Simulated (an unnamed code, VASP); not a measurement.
# Cross-check of AlRu between VASP and the unnamed code, part 2 of 2

Aim: how closely do two programs agree when they are given the same cell, functional and k mesh? The cell is taken from a series of runs on this material, whose earlier steps may have relaxed, scaled, displaced or heated it; both programs get it as it stands.

VASP 6.6.1 and the unnamed code.

So far: Starting point; VASP: zone-centre phonons, LDA.

### Step 3. The unnamed code: zone-centre phonons, LDA

Level of this step: the unnamed code beside VASP: Kohn-Sham DFT, plane waves, LDA (unnamed code).

The unnamed code runs on its PAW soft_1 files.

The same cell, functional (in two slightly different forms), mesh and smearing now go to the unnamed code, which takes its cutoff from its data sets.

input.yaml

```yaml
crystal:
  lattice:
    - [2.9280678204, -0.0335022252, 0.0]
    - [-0.0335022252, 2.9280678204, 0.0]
    - [0.0, 0.0, 2.9799650283]
  atoms:
    - { symbol: Al, position: [0.0, 0.0, 0.0] }
    - { symbol: Ru, position: [0.5, 0.5, 0.5] }
kpoints:
  mp_grid: { grid: [16, 16, 16] }
hamiltonian:
  xc: lda
  pseudopotentials: { kind: paw, paw: { folder: soft_1 }, xc_functional: pbe }
scf:
  occupations: { method: methfessel_paxton, width: 0.2 }
output:
  eigenvalues: true
phonons:
  method: dfpt
```

On the command line:

```sh
dft run input.yaml --threads 4 --pin off --max-ram 10240MiB --backend cpu --events-out ev --progress --plain --runs-dir out
```

Numbers of over 12 decimals in the logs are rounded to 6 here.

Output:

```text
zone centre: on kpoints.mp_grid the ground state, and the responses unless they are solved on pairs of k-points, stand on 1170 of the mesh's 4096 k-points, reduced under 4 symmetry operations, with k and −k counted as one. Each operation leaves every solved displacement unchanged or reverses it
Engine: dft, aarch64-unknown-linux-gnu
Pseudopotentials: kind: paw
Pseudopotential: Al, paw, valence charge 3, recommended cutoff 420 eV (normal), soft_1/Al.paw
Pseudopotential: Ru, paw, valence charge 16, recommended cutoff 420 eV (normal), soft_1/Ru.paw
Functional definition: SPW92
  exchange = slater_x
  correlation = pw_c
Crystal: 2 atoms, lattice volume = 25.546 Å³
Basis set: ecut = 420 eV, 477 PW (Γ), exchange–correlation on 40×40×40 points (8 copies of the dense FFT grid, shifted against one another)
Bands: 14, of which v1, the nominal top of the filled ones, is band 10 counted from 1 (9 counted from 0)
Symmetry: 8 space group operations
k-points: 1170 of 4096 (irreducible under 4 space group operations)
Non-local potential: Al, projectors of the file, l = 0: 2, l = 1: 2, l = 2: 1
Non-local potential: Ru, projectors of the file, l = 0: 3, l = 1: 2, l = 2: 2, l = 3: 1
PAW form: soft (Blöchl's): semilocal exchange-correlation on the pseudo side does not see the compensation charge
PAW frozen core: Al, regenerated for the run's functional, and the local potential with it (the file was generated under x = pbe(κ = 0.804, μ = 0.219515), c = pbe(β = 0.066725))
PAW frozen core: Ru, regenerated for the run's functional, and the local potential with it (the file was generated under x = pbe(κ = 0.804, μ = 0.219515), c = pbe(β = 0.066725))
PAW one-centre angular grid: Al, 110 points (default); XC on 64 Gauss nodes
PAW one-centre angular grid: Ru, 590 points (default); XC on 64 Gauss nodes
Initial density: superposition of atomic densities (chi_scale 0.1, normalization cell, long waves kept (reshape's long-wave potential 0.00 eV rms))
Initial wavefunctions: pseudopotential atomic-orbital guess
Functional: x = slater, c = lda
SCF iter   1: F=—  HF=-6273.543217 eV  |F-HF|=—  |Δ(HF+E_count)|=         —  Δρ=1.18e-1  dr2=4.11e0  ethr=3.10e-3  ⟨swp⟩=4.8  Hψ=80184  notcnv=0
preconditioner: auto → none  [metal: Δε(μ)=0.008 eV  Ē_g=9.120 eV  σ=0.200 eV  W_gap=0.03  n_scr=6 (ndim 8)  ℏωp=24.4 eV  f_vac=0.000  D(μ)=1.34/eV (n_scr^D=18)  sad-step TF]
SCF iter   2: F=—  HF=-6272.850037 eV  |F-HF|=—  |Δ(HF+E_count)|=   6.93e-1  S|Δr|=    0.00e0  Δρ=6.93e-2  dr2=1.50e0  ethr=3.10e-3  ⟨swp⟩=2.9  Hψ=37208  notcnv=0  defer=79
SCF iter   3: F=—  HF=-6272.488272 eV  |F-HF|=—  |Δ(HF+E_count)|=   3.62e-1  S|Δr|=    0.00e0  Δρ=4.05e-3  dr2=4.37e-3  ethr=3.10e-3  ⟨swp⟩=2.0  Hψ=26896  notcnv=0  defer=79
SCF iter   4: F=—  HF=-6272.487893 eV  |F-HF|=—  |Δ(HF+E_count)|=   3.80e-4  S|Δr|=    0.00e0  Δρ=5.09e-4  dr2=2.14e-5  ethr=2.30e-5  ⟨swp⟩=1.1  Hψ=25790  notcnv=0  defer=79
SCF iter   5: F=—  HF=-6272.487903 eV  |F-HF|=—  |Δ(HF+E_count)|=   1.08e-5  S|Δr|=    0.00e0  Δρ=5.18e-5  dr2=2.36e-7  ethr=1.13e-7  ⟨swp⟩=2.4  Hψ=26486  notcnv=0  defer=79
SCF iter   6: F=—  HF=-6272.487904 eV  |F-HF|=—  |Δ(HF+E_count)|=   7.95e-7  S|Δr|=    0.00e0  Δρ=1.20e-5  dr2=2.09e-8  ethr=1.24e-9  ⟨swp⟩=2.0  Hψ=26311  notcnv=0  defer=79
SCF iter   7: F=—  HF=-6272.487904 eV  |F-HF|=—  |Δ(HF+E_count)|=   7.54e-9  S|Δr|=    0.00e0  Δρ=1.83e-6  dr2=5.78e-10  ethr=1.10e-10  ⟨swp⟩=2.6  Hψ=27751  notcnv=0  defer=79
SCF iter   8: F=—  HF=-6272.487904 eV  |F-HF|=—  |Δ(HF+E_count)|=  2.15e-10  S|Δr|=    0.00e0  Δρ=2.43e-7  dr2=1.28e-11  ethr=3.04e-12  ⟨swp⟩=2.4  Hψ=27077  notcnv=0  defer=79
SCF iter   9: F=-6272.487904 eV  HF=-6272.487904 eV  |F-HF|=0.00e0  |Δ(HF+E_count)|=  3.64e-12  S|Δr|=    0.00e0  Δρ=4.52e-8  dr2=3.27e-13  ethr=1.00e-12  ⟨swp⟩=5.4  Hψ=62164  notcnv=0
SCF 1 converged in 9 iterations: F = -6272.487904 eV  dr2 = 3.27e-13
  greatest PAW one-centre occupation: 1.000 electrons in one spin orbital (limit 2), on the Ru atom at site 1 (counted from 0), in its partial waves of l = 0
DFPT response loops at Γ: preconditioner auto → Kerker (q_TF=auto, 2.597 Å⁻¹) (partly filled bands, converged f_vac=0.000); β = 1.00, the filter's whole step (`scf.mixing.beta` (0.50) is not read by the response loops under this deck's `scf.mixing.preconditioner`; to damp them name `kerker` or `kerker_dos`, under which they read `scf.mixing.beta`, and type it under 1.00, their step now; both keys bind the ground state too); Broyden in place of MSR1
SCF converged after 9 iterations
Stability not checked: this state was not tested for a lower state beside it, because cold or Methfessel-Paxton smearing, or corrected tetrahedra, fill the levels in a way that the test cannot read (fill_not_monotonic; see scf.lower_state_search)
Free energy (F): -6272.487904 eV
Harris-Foulkes:  -6272.487904 eV  (|F-HF|=0.00e0)
Internal energy: -6272.486641 eV  (E = F + TS)
E sigma→0 (E₀):  -6272.487589 eV
Entropy (-TS):   -0.001263 eV (-0.631 meV/atom)
Fermi energy:    16.664520 eV
--- Per-component energies (eV) ---
  E_band       = -110.615705
  E_kinetic    = 490.819509
  E_local      = -1772.792315  (includes V_loc(G=0)·N_el)
  E_nonlocal   = 432.021936
  E_hartree    = 641.488730
  E_xc         = -209.308019
  E_vxc        = -247.689527  (∫ρ·V_xc dr)
  E_paw        = -3829.185865  (= ΣΔE_a)
  E_vpaw       = -295.953358  (= ΣTr[D̂ρ^β])
  E_aug_tail   = 0.000605  (compensation charges beyond the density's cutoff)
  E_ewald      = -2026.158624
  E_core_change = 0.627401  (= ΣΔE_core)
  E_smearing   = -0.001263  (= −TS)
  E_closure    = 0.000000  (closes the sum)
  Σ components = -6272.487904   (vs F -6272.487904, Δ=0.00e0)
--- Band table (eV; the first three rows and the last of 1170) ---
  k-point 0: bands = [... 6 lower, 12.8035, 16.7531, 16.8706, 16.9228, 22.5406, 23.0767, 23.1053, 27.8694]
  k-point 1: bands = [... 6 lower, 12.8299, 16.6569, 16.7779, 16.9321, 22.1926, 23.2342, 23.2538, 27.6773]
  k-point 2: bands = [... 6 lower, 12.9064, 16.4023, 16.5318, 16.9588, 21.3881, 23.6673, 23.6720, 27.1682]
  k-point 1169: bands = [... 6 lower, 11.8190, 18.3085, 18.4479, 19.4027, 20.7253, 20.8266, 21.1153, 25.4353]
--- Phonons (Γ-DFPT): 4 representative perturbations + reference, on 1170 of 4096 k-points (Σ response iterations 12) ---
  k mesh reduced under 4 symmetry operations, with k and −k counted as one. Each operation leaves every solved displacement unchanged or reverses it
  ASR residual: 4.876e-5 → 0.000e0 eV/Å²; symmetrization residual: 1.363e-6 eV/Å²
  ASR residual per site (eV/Å²): 6.98e-6 4.88e-5
  Γ frequencies (cm⁻¹): 0.00 0.00 0.00 312.92 334.19 345.19
  non-analytic LO–TO correction: not included (Born effective charges unavailable; polar crystals: no LO–TO splitting at Γ)
```

Elapsed: 36 s, on 4 threads of Arm Neoverse V1, shared host; peak memory 1.3 GiB.

In the SCF lines HF is the Harris–Foulkes energy and dr2 the Hartree energy of the density residual, in eV; the loop may stop once dr2 is under the threshold and the program's other checks hold. Hψ counts applications of the Hamiltonian.

### Step 4. Differences

Known differences besides the potentials themselves: the two LDA forms differ slightly; the data sets hold 19 valence electrons in the unnamed code (on its PAW soft_1 files) and 17 in VASP; the cutoff is 420 eV in the unnamed code and 500 eV in VASP; VASP's log shows a relativistic correction to its local exchange, the unnamed code's none. Total energies have different zeros and are not compared.

Both answers:

```tsv
quantity	unnamed code	VASP	difference
optical mode 1 (cm⁻¹)	312.9	315.6	-0.83 %
optical mode 2 (cm⁻¹)	334.2	337.1	-0.86 %
optical mode 3 (cm⁻¹)	345.2	348.1	-0.83 %
```

Modes are paired by rising frequency, not by their patterns, so a pair may set unlike modes beside each other; they are those without the splitting of longitudinal modes.

### Step 5. Outcome

```
r.m.s. difference of the optical zone-centre modes, each program's sorted by frequency (zone-centre phonons, LDA) : 2.8 cm⁻¹
difference in optical mode 2 (zone-centre phonons, LDA)                                                           : -0.9 %
```

In words: The r.m.s. difference of the optical zone-centre modes, each program's sorted by frequency is 2.8 cm⁻¹ (zone-centre phonons, LDA). The data sets hold unlike numbers of valence electrons (19 in the unnamed code and 17 in VASP), so part of the differences may come from the potentials. Among the rows given in per cent, the largest difference of the zone-centre phonons, LDA pair is in optical mode 2, -0.9 %. Such differences can come from data sets, numerical settings and the points named under the comparisons, not from the functional's error against experiment.

[Lines on the potential files, build, host, timing and source positions are cut from VASP's logs without a mark.]

[Logs are printed without paths, hosts, clocks, repeated set-up lines and the standing remarks that a program may print on its own settings, such as how far it seeks lower states.]

[Hosts, paths, dates, database ids (printed as entryN), source tags and the programs' standing remarks are cut or masked in the printed files.]

[VASP runs that did not converge can be left out without a line of their own.]
